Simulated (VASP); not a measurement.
Na4SeS:

```
Na Se S
1.0
     4.69253    0.00000    0.00000
     0.00000    4.69253    0.00000
     0.00000    0.00000    6.65051
Na Se S
4 1 1
Direct
  0.50000 0.00000 0.75658
  0.00000 0.50000 0.24342
  0.50000 0.00000 0.24342
  0.00000 0.50000 0.75658
  0.50000 0.50000 0.50000
  0.00000 0.00000 0.00000
```

The cell comes from a database or a generator and needn't be the stable form of this composition.

* Program: VASP 6.6.1
* Task: relaxation of cell and atoms
* Functional: PBE
* Potentials or basis: VASP PAW PBE potentials, release 64 (Na_pv, Se, S)
* Cutoff: 600 eV
* k mesh: 6 × 6 × 4
* Occupations: gaussian, width 0.02 eV
* Spin: no spin polarisation

At the start: pressure 0.9 GPa; volume 24.41 Å³/atom.

Problem. How do energy, volume and symmetry change on relaxing?

Solution. Over 5 steps the energy falls by 2.2 meV/atom and the volume is 25.22 Å³/atom (+3.3 %); space group P4/mmm (No. 123, to 0.05 Å).

The path:
```tsv
step	energy change (eV)	largest force (eV/Å)	pressure (GPa)	volume (Å³)
1	0.0000	0.0253	0.90	146.44
2	-0.0111	0.0158	0.32	149.38
3	-0.0128	0.0091	-0.08	151.62
4	-0.0129	0.0105	0.04	151.20
5	-0.0129	0.0093	-0.04	151.35
```

Final structure:
```cif
data_structure
_symmetry_space_group_name_H-M 'P 1'
_symmetry_Int_Tables_number 1
_cell_length_a 4.7444
_cell_length_b 4.7444
_cell_length_c 6.7238
_cell_angle_alpha 90.000
_cell_angle_beta 90.000
_cell_angle_gamma 90.000
_cell_volume 151.35
loop_
_atom_site_label
_atom_site_type_symbol
_atom_site_fract_x
_atom_site_fract_y
_atom_site_fract_z
_atom_site_occupancy
Na1 Na 0.50000 0.00000 0.75688 1
Na2 Na 0.00000 0.50000 0.24312 1
Na3 Na 0.50000 0.00000 0.24312 1
Na4 Na 0.00000 0.50000 0.75688 1
Se1 Se 0.50000 0.50000 0.50000 1
S1 S 0.00000 0.00000 0.00000 1
```

The PBE cell relaxation behind this (6 atoms in its input) took 6.2 min of wall time on one MPI rank of Intel Xeon Platinum 8488C (Sapphire Rapids). Command: `mpirun -np 1 vasp_std > vasp.out`. The host was shared with other jobs, which can slow a run.
